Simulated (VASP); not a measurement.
# CuS (I-4m2) in VASP: notebook

The runs below take CuS through single point, with PBEsol.

Everything below comes from runs of VASP 6.6.1. Logs are shortened: lines on timing, memory, paths and dates and some standing lists are left out, and cuts for length are marked.

### 1 The cell of the first run

The structure is tetragonal, space group I-4m2 (No. 119). Conventional cell: a = 3.357 Å, b = 3.357 Å, c = 5.573 Å, α = 90.00°, β = 90.00°, γ = 90.00°. Cu (site symmetry -4m2) is surrounded by 4 S at 2.18 Å. S (site symmetry -4m2) is surrounded by 4 Cu at 2.18 Å.

Measurements of this composition are mostly on another form, of space group No. 194.

### 2 Single point, PBEsol (strain -0.080 along x and y, +0.080 along z, atoms carried along)

Input file INCAR:

```
SYSTEM = CuS
  ALGO = Fast
  EDIFF = 1E-7
  ENCUT = 520
  GGA = PS
  ISIF = 2
  ISMEAR = 0
  LASPH = .True.
  LCHARG = .False.
  LREAL = .False.
  LWAVE = .False.
  NBANDS = 16
  NELM = 100
  PREC = Accurate
  SIGMA = 0.15
```

Input file KPOINTS:

```
k-points
0
Gamma
  16 16 16
  0 0 0
```

Input file POSCAR:

```
CuS
1.0
    0.0000000000      2.3736277042      2.7864325224
    2.3736277042      0.0000000000      2.7864325224
    2.3736277042      2.3736277042      0.0000000000
Cu S
1 1
Direct
    0.2500000000      0.2500000000      0.2500000000
    0.0000000000      0.0000000000      0.0000000000
```

Potentials or basis: VASP PAW PBE potentials, release 64 (Cu, S).

Run with:

```console
> cat potpaw_PBE.64/Cu/POTCAR potpaw_PBE.64/S/POTCAR > POTCAR
> mpirun -np 1 vasp_std > vasp.out
```

OUTCAR:

```text
SYSTEM = CuS
   EDIFF = 1E-7
   ENCUT = 520
   GGA = PS
   ISIF = 2
   ISMEAR = 0
   LASPH = .True.
   LREAL = .False.
   NELM = 100
   PREC = Accurate

 ion  position               nearest neighbor table
   1  0.250  0.250  0.250-   2 2.18   2 2.18   2 2.18   2 2.18
   2  0.000  0.000  0.000-   1 2.18   1 2.18   1 2.18   1 2.18

  LATTYP: Found a body centered tetragonal cell.
 ALAT       =     3.3568164913
 C/A-ratio  =     1.6601637472

  Lattice vectors:

 A1 = (  -2.3736277042,   0.0000000000,   2.7864325224)
 A2 = (   2.3736277042,   0.0000000000,   2.7864325224)
 A3 = (   0.0000000000,   2.3736277042,  -2.7864325224)

Analysis of symmetry for initial positions (statically):
=====================================================================
 Subroutine PRICEL returns:
 Original cell was already a primitive cell.

 Routine SETGRP: Setting up the symmetry group for a
 body centered tetragonal supercell.

 Subroutine GETGRP returns: Found  8 space group operations
 (whereof  8 operations were pure point group operations)
 out of a pool of 16 trial point group operations.

The static configuration has the point symmetry D_2d.

Analysis of symmetry for dynamics (positions and initial velocities):
=====================================================================
 Subroutine PRICEL returns:
 Original cell was already a primitive cell.

 Routine SETGRP: Setting up the symmetry group for a
 body centered tetragonal supercell.

 Subroutine GETGRP returns: Found  8 space group operations
 (whereof  8 operations were pure point group operations)
 out of a pool of 16 trial point group operations.

The dynamic configuration has the point symmetry D_2d.

 Subroutine INISYM returns: Found  8 space group operations
 (whereof  8 operations are pure point group operations),
 and found     1 'primitive' translations

----------------------------------------------------------------------------------------

                                     Primitive cell

  volume of cell :      31.3981

  direct lattice vectors                    reciprocal lattice vectors
     0.000000000  2.373627704  2.786432522    -0.210648030  0.210648030  0.179440914
     2.373627704  0.000000000  2.786432522     0.210648030 -0.210648030  0.179440914
     2.373627704  2.373627704  0.000000000     0.210648030  0.210648030 -0.179440914

  length of vectors
     3.660370839  3.660370839  3.356816491     0.347770365  0.347770365  0.347770365

  position of ions in fractional coordinates (direct lattice)
     0.250000000  0.250000000  0.250000000
     0.000000000  0.000000000  0.000000000

  ion indices of the primitive-cell ions
   primitive index   ion index
                 1           1
                 2           2

----------------------------------------------------------------------------------------

 KPOINTS: k-points

Automatic generation of k-mesh.
 Grid dimensions read from file:
 generate k-points for:   16   16   16

 Generating k-lattice:

  Cartesian coordinates                     Fractional coordinates (reciprocal lattice)
    -0.013165502  0.013165502  0.011215057     0.062500000  0.000000000  0.000000000
     0.013165502 -0.013165502  0.011215057     0.000000000  0.062500000  0.000000000
     0.013165502  0.013165502 -0.011215057     0.000000000  0.000000000  0.062500000

  Length of vectors
     0.021735648  0.021735648  0.021735648

  Shift w.r.t. Gamma in fractional coordinates (k-lattice)
     0.000000000  0.000000000  0.000000000

 Subroutine IBZKPT returns following result:
 ===========================================

 Found    349 irreducible k-points:

 Following reciprocal coordinates:
            Coordinates               Weight
  0.000000  0.000000  0.000000      1.000000
  0.062500  0.000000  0.000000      8.000000
  0.125000  0.000000  0.000000      8.000000
  0.187500  0.000000  0.000000      8.000000
  0.250000  0.000000  0.000000      8.000000
  0.312500  0.000000  0.000000      8.000000
[... 16 lines left out ...]
 -0.125000  0.062500  0.000000      8.000000
 -0.062500  0.062500  0.000000      4.000000
 [... further k-points ...]
   k-points           NKPTS =    349   k-points in BZ     NKDIM =    349   number of bands    NBANDS=     16
   number of dos      NEDOS =    301   number of ions     NIONS =      2
   total plane-waves  NPLWV =  21952
   dimension x,y,z NGX =    28 NGY =   28 NGZ =   28
   dimension x,y,z NGXF=    56 NGYF=   56 NGZF=   56
   ions per type =               1   1
   NGX,Y,Z   is equivalent  to a cutoff of  12.72, 12.72, 13.87 a.u.
   NGXF,Y,Z  is equivalent  to a cutoff of  25.43, 25.43, 27.73 a.u.
 SYSTEM =  CuS
   PREC   = accura    normal or accurate (medium, high low for compatibility)
   ISTART =      0    job   : 0-new  1-cont  2-samecut
   ICHARG =      2    charge: 1-file 2-atom 10-const
   ISPIN  =      1    spin polarized calculation?
   LNONCOLLINEAR =      F non collinear calculations
   LSORBIT =      F    spin-orbit coupling
   LASPH  =      T    aspherical Exc in radial PAW
   ENCUT  =  520.0 eV  38.22 Ry    6.18 a.u.   6.81  6.81  6.24*2*pi/ulx,y,z
   NELM   =    100;   NELMIN=  2; NELMDL= -5     # of ELM steps
   EDIFF  = 0.1E-06   stopping-criterion for ELM
   LREAL  =      F    real-space projection
   EDIFFG = 0.1E-05   stopping-criterion for IOM
   NSW    =      0    number of steps for IOM
   IBRION =     -1    ionic relax: 0-MD 1-quasi-New 2-CG
   NFREE  =      0    steps in history (QN), initial steepest desc. (CG)
   ISIF   =      2    stress and relaxation
   ISYM   =      2    0-nonsym 1-usesym 2-fastsym
   POTIM  = 0.5000    time-step for ionic-motion
   TEBEG  =    0.0;   TEEND  =   0.0 temperature during run
   PSTRESS=    0.0 pullay stress
   NELECT =      17.0000    total number of electrons
   NUPDOWN=      -1.0000    fix difference up-down
   EMIN   =  10.00;   EMAX   =-10.00  energy-range for DOS
   EFERMI =   0.00;   METHOD = LEGACY
   ISMEAR =     0;   SIGMA  =   0.15  broadening in eV -4-tet -1-fermi 0-gaus
   EFERMI_NEDOS =   21; number of points for ismear=-14 and -15
   IALGO  =     68    algorithm
   IMIX   =      4    mixing-type and parameters
     AMIX     =   0.40;   BMIX     =  1.00
     AMIX_MAG =   1.60;   BMIX_MAG =  1.00
  volume/ion in A,a.u.               =      15.70       105.94
  Fermi-wavevector in a.u.,A,eV,Ry     =   1.334309  2.521479 24.223564  1.780382
  Thomas-Fermi vector in A             =   2.463101
   LORBIT       =      0    0 simple, 1 ext, 2 COOP (PROOUT), +10 PAW based schemes
   GGA     = PS    functional components
   LHFCALC =     F    Hartree Fock is set to
   AEXX    =    0.0000 exact exchange contribution
   IVDW    =     0    specifies the selected vdW correction
   LEPSILON=     F    determine dielectric tensor
   LRPA    =     F    only Hartree local field effects (RPA)
 non-spin polarized calculation
 RMM-DIIS sequential band-by-band and
 Gauss-broadening in eV      SIGMA  =   0.15
  energy-cutoff  :      520.00
  volume of cell :       31.40
 maximum number of plane-waves:       864
   NGX = 13   NGY = 13   NGZ = 13

 number of electron      17.0000012 magnetization

 Free energy of the ion-electron system (eV)
  ---------------------------------------------------
  ext. energy  EPLUGINS =         0.00000000
  ---------------------------------------------------
  free energy    TOTEN  =        -9.05301143 eV

  energy without entropy =       -9.03844953  energy(sigma->0) =       -9.04573048

 E-fermi :   5.5942     XC(G=0): -10.9671

 val. band max:        5.5896053303   @ k =  -0.3125   0.1875   0.1250
 cond. band min:       5.6050524815   @ k =  -0.2500   0.2500   0.1250
 fundamental gap:      0.0154471512
 Fermi energy:         5.5941992662

 k-point     1 :       0.0000    0.0000    0.0000
  band No.  band energies     occupation
      1      -8.9481      2.00000
      2       0.8105      2.00000
      3       0.9807      2.00000
      4       0.9807      2.00000
      5       2.4117      2.00000
      6       2.7922      2.00000
[... 8 lines left out ...]
     15      19.2963      0.00000
     16      19.9071      0.00000

 k-point     2 :       0.0625    0.0000    0.0000
  band No.  band energies     occupation
      1      -8.9063      2.00000
      2       0.7891      2.00000
      3       0.9572      2.00000
      4       0.9961      2.00000
      5       2.4144      2.00000
      6       2.7852      2.00000
[... 8 lines left out ...]
     15      19.5704      0.00000
     16      19.6008      0.00000

 k-point     3 :       0.1250    0.0000    0.0000
  band No.  band energies     occupation
      1      -8.7838      2.00000
      2       0.6896      2.00000
      3       0.9246      2.00000
      4       1.0400      2.00000
      5       2.4252      2.00000
      6       2.7663      2.00000
[... 8 lines left out ...]
     15      18.9143      0.00000
     16      20.0956      0.00000

 k-point     4 :       0.1875    0.0000    0.0000
  band No.  band energies     occupation
      1      -8.5905      2.00000
      2       0.4889      2.00000
      3       0.9124      2.00000
      4       1.1058      2.00000
      5       2.4505      2.00000
      6       2.7413      2.00000
[... 8 lines left out ...]
     15      18.3346      0.00000
     16      20.2112      0.00000
[... 324 lines left out ...]
 k-point    22 :      -0.1875    0.0625    0.0000
  band No.  band energies     occupation
      1      -8.4519      2.00000
      2       0.3286      2.00000
      3       0.8871      2.00000
      4       1.1426      2.00000
      5       2.5203      2.00000
      6       2.6959      2.00000
[... 8 lines left out ...]
     15      17.6641      0.00000
     16      19.9655      0.00000

 k-point    23 :      -0.1250    0.0625    0.0000
  band No.  band energies     occupation
      1      -8.6705      2.00000
      2       0.5784      2.00000
      3       0.8895      2.00000
      4       1.0722      2.00000
      5       2.4731      2.00000
      6       2.7282      2.00000
[... 8 lines left out ...]
     15      18.1509      0.00000
     16      19.9428      0.00000

 k-point    24 :      -0.0625    0.0625    0.0000
  band No.  band energies     occupation
      1      -8.8265      2.00000
      2       0.7494      2.00000
      3       0.8988      2.00000
      4       1.0207      2.00000
      5       2.4395      2.00000
      6       2.7606      2.00000
[... 8 lines left out ...]
     15      18.8522      0.00000
     16      19.6788      0.00000

 [... further k-points ...]

------------------------ aborting loop because EDIFF is reached ----------------------------------------

  FORCE on cell =-STRESS in cart. coord.  units (eV):
  Direction    XX          YY          ZZ          XY          YZ          ZX
  --------------------------------------------------------------------------------------
  -------------------------------------------------------------------------------------
  Total        1.4296732      1.4296732      1.1138831      0.0000000      0.0000000     -0.0000000
  in kB       72.9530794     72.9530794     56.8390072      0.0000000      0.0000000     -0.0000000
  external PRESSURE =      67.5817220 kB  Pullay stress =       0.0000000 kB

 VOLUME and BASIS-vectors are now :
 -----------------------------------------------------------------------------
  energy-cutoff  :      520.00
  volume of cell :       31.40
      direct lattice vectors                 reciprocal lattice vectors
     0.000000000  2.373627704  2.786432522    -0.210648030  0.210648030  0.179440914
     2.373627704  0.000000000  2.786432522     0.210648030 -0.210648030  0.179440914
     2.373627704  2.373627704  0.000000000     0.210648030  0.210648030 -0.179440914

 POSITION                                       TOTAL-FORCE (eV/Angst)
 -----------------------------------------------------------------------------------
      1.18681      1.18681      1.39322         0.000000      0.000000      0.000000
      0.00000      0.00000      0.00000        -0.000000     -0.000000      0.000000
 -----------------------------------------------------------------------------------
    total drift:                                0.000000      0.000000     -0.000003

  FREE ENERGIE OF THE ION-ELECTRON SYSTEM (eV)
  ---------------------------------------------------
  free  energy   TOTEN  =        -9.0530114316 eV

  energy  without entropy=       -9.0384495293  energy(sigma->0) =       -9.04573048
```

Wall time 2.3 min (1 thread of Intel Xeon Platinum 8488C (Sapphire Rapids), shared host); peak memory 0.28 GiB.

What came out:

| Item | Value |
| --- | --- |
| Free energy | -9.0530 eV |
| Pressure | 6.8 GPa |
| Band gap on the k mesh | none (metal or under the smearing width) |

Stress tensor (GPa, compression positive):
```
7.30 0.00 0.00
0.00 7.30 0.00
0.00 0.00 5.68
```

Caveat: the PAW data sets were made with another functional, which shifts forces and pressure a little; the run has no spin polarisation.

(Continued in part 2 of 2.)
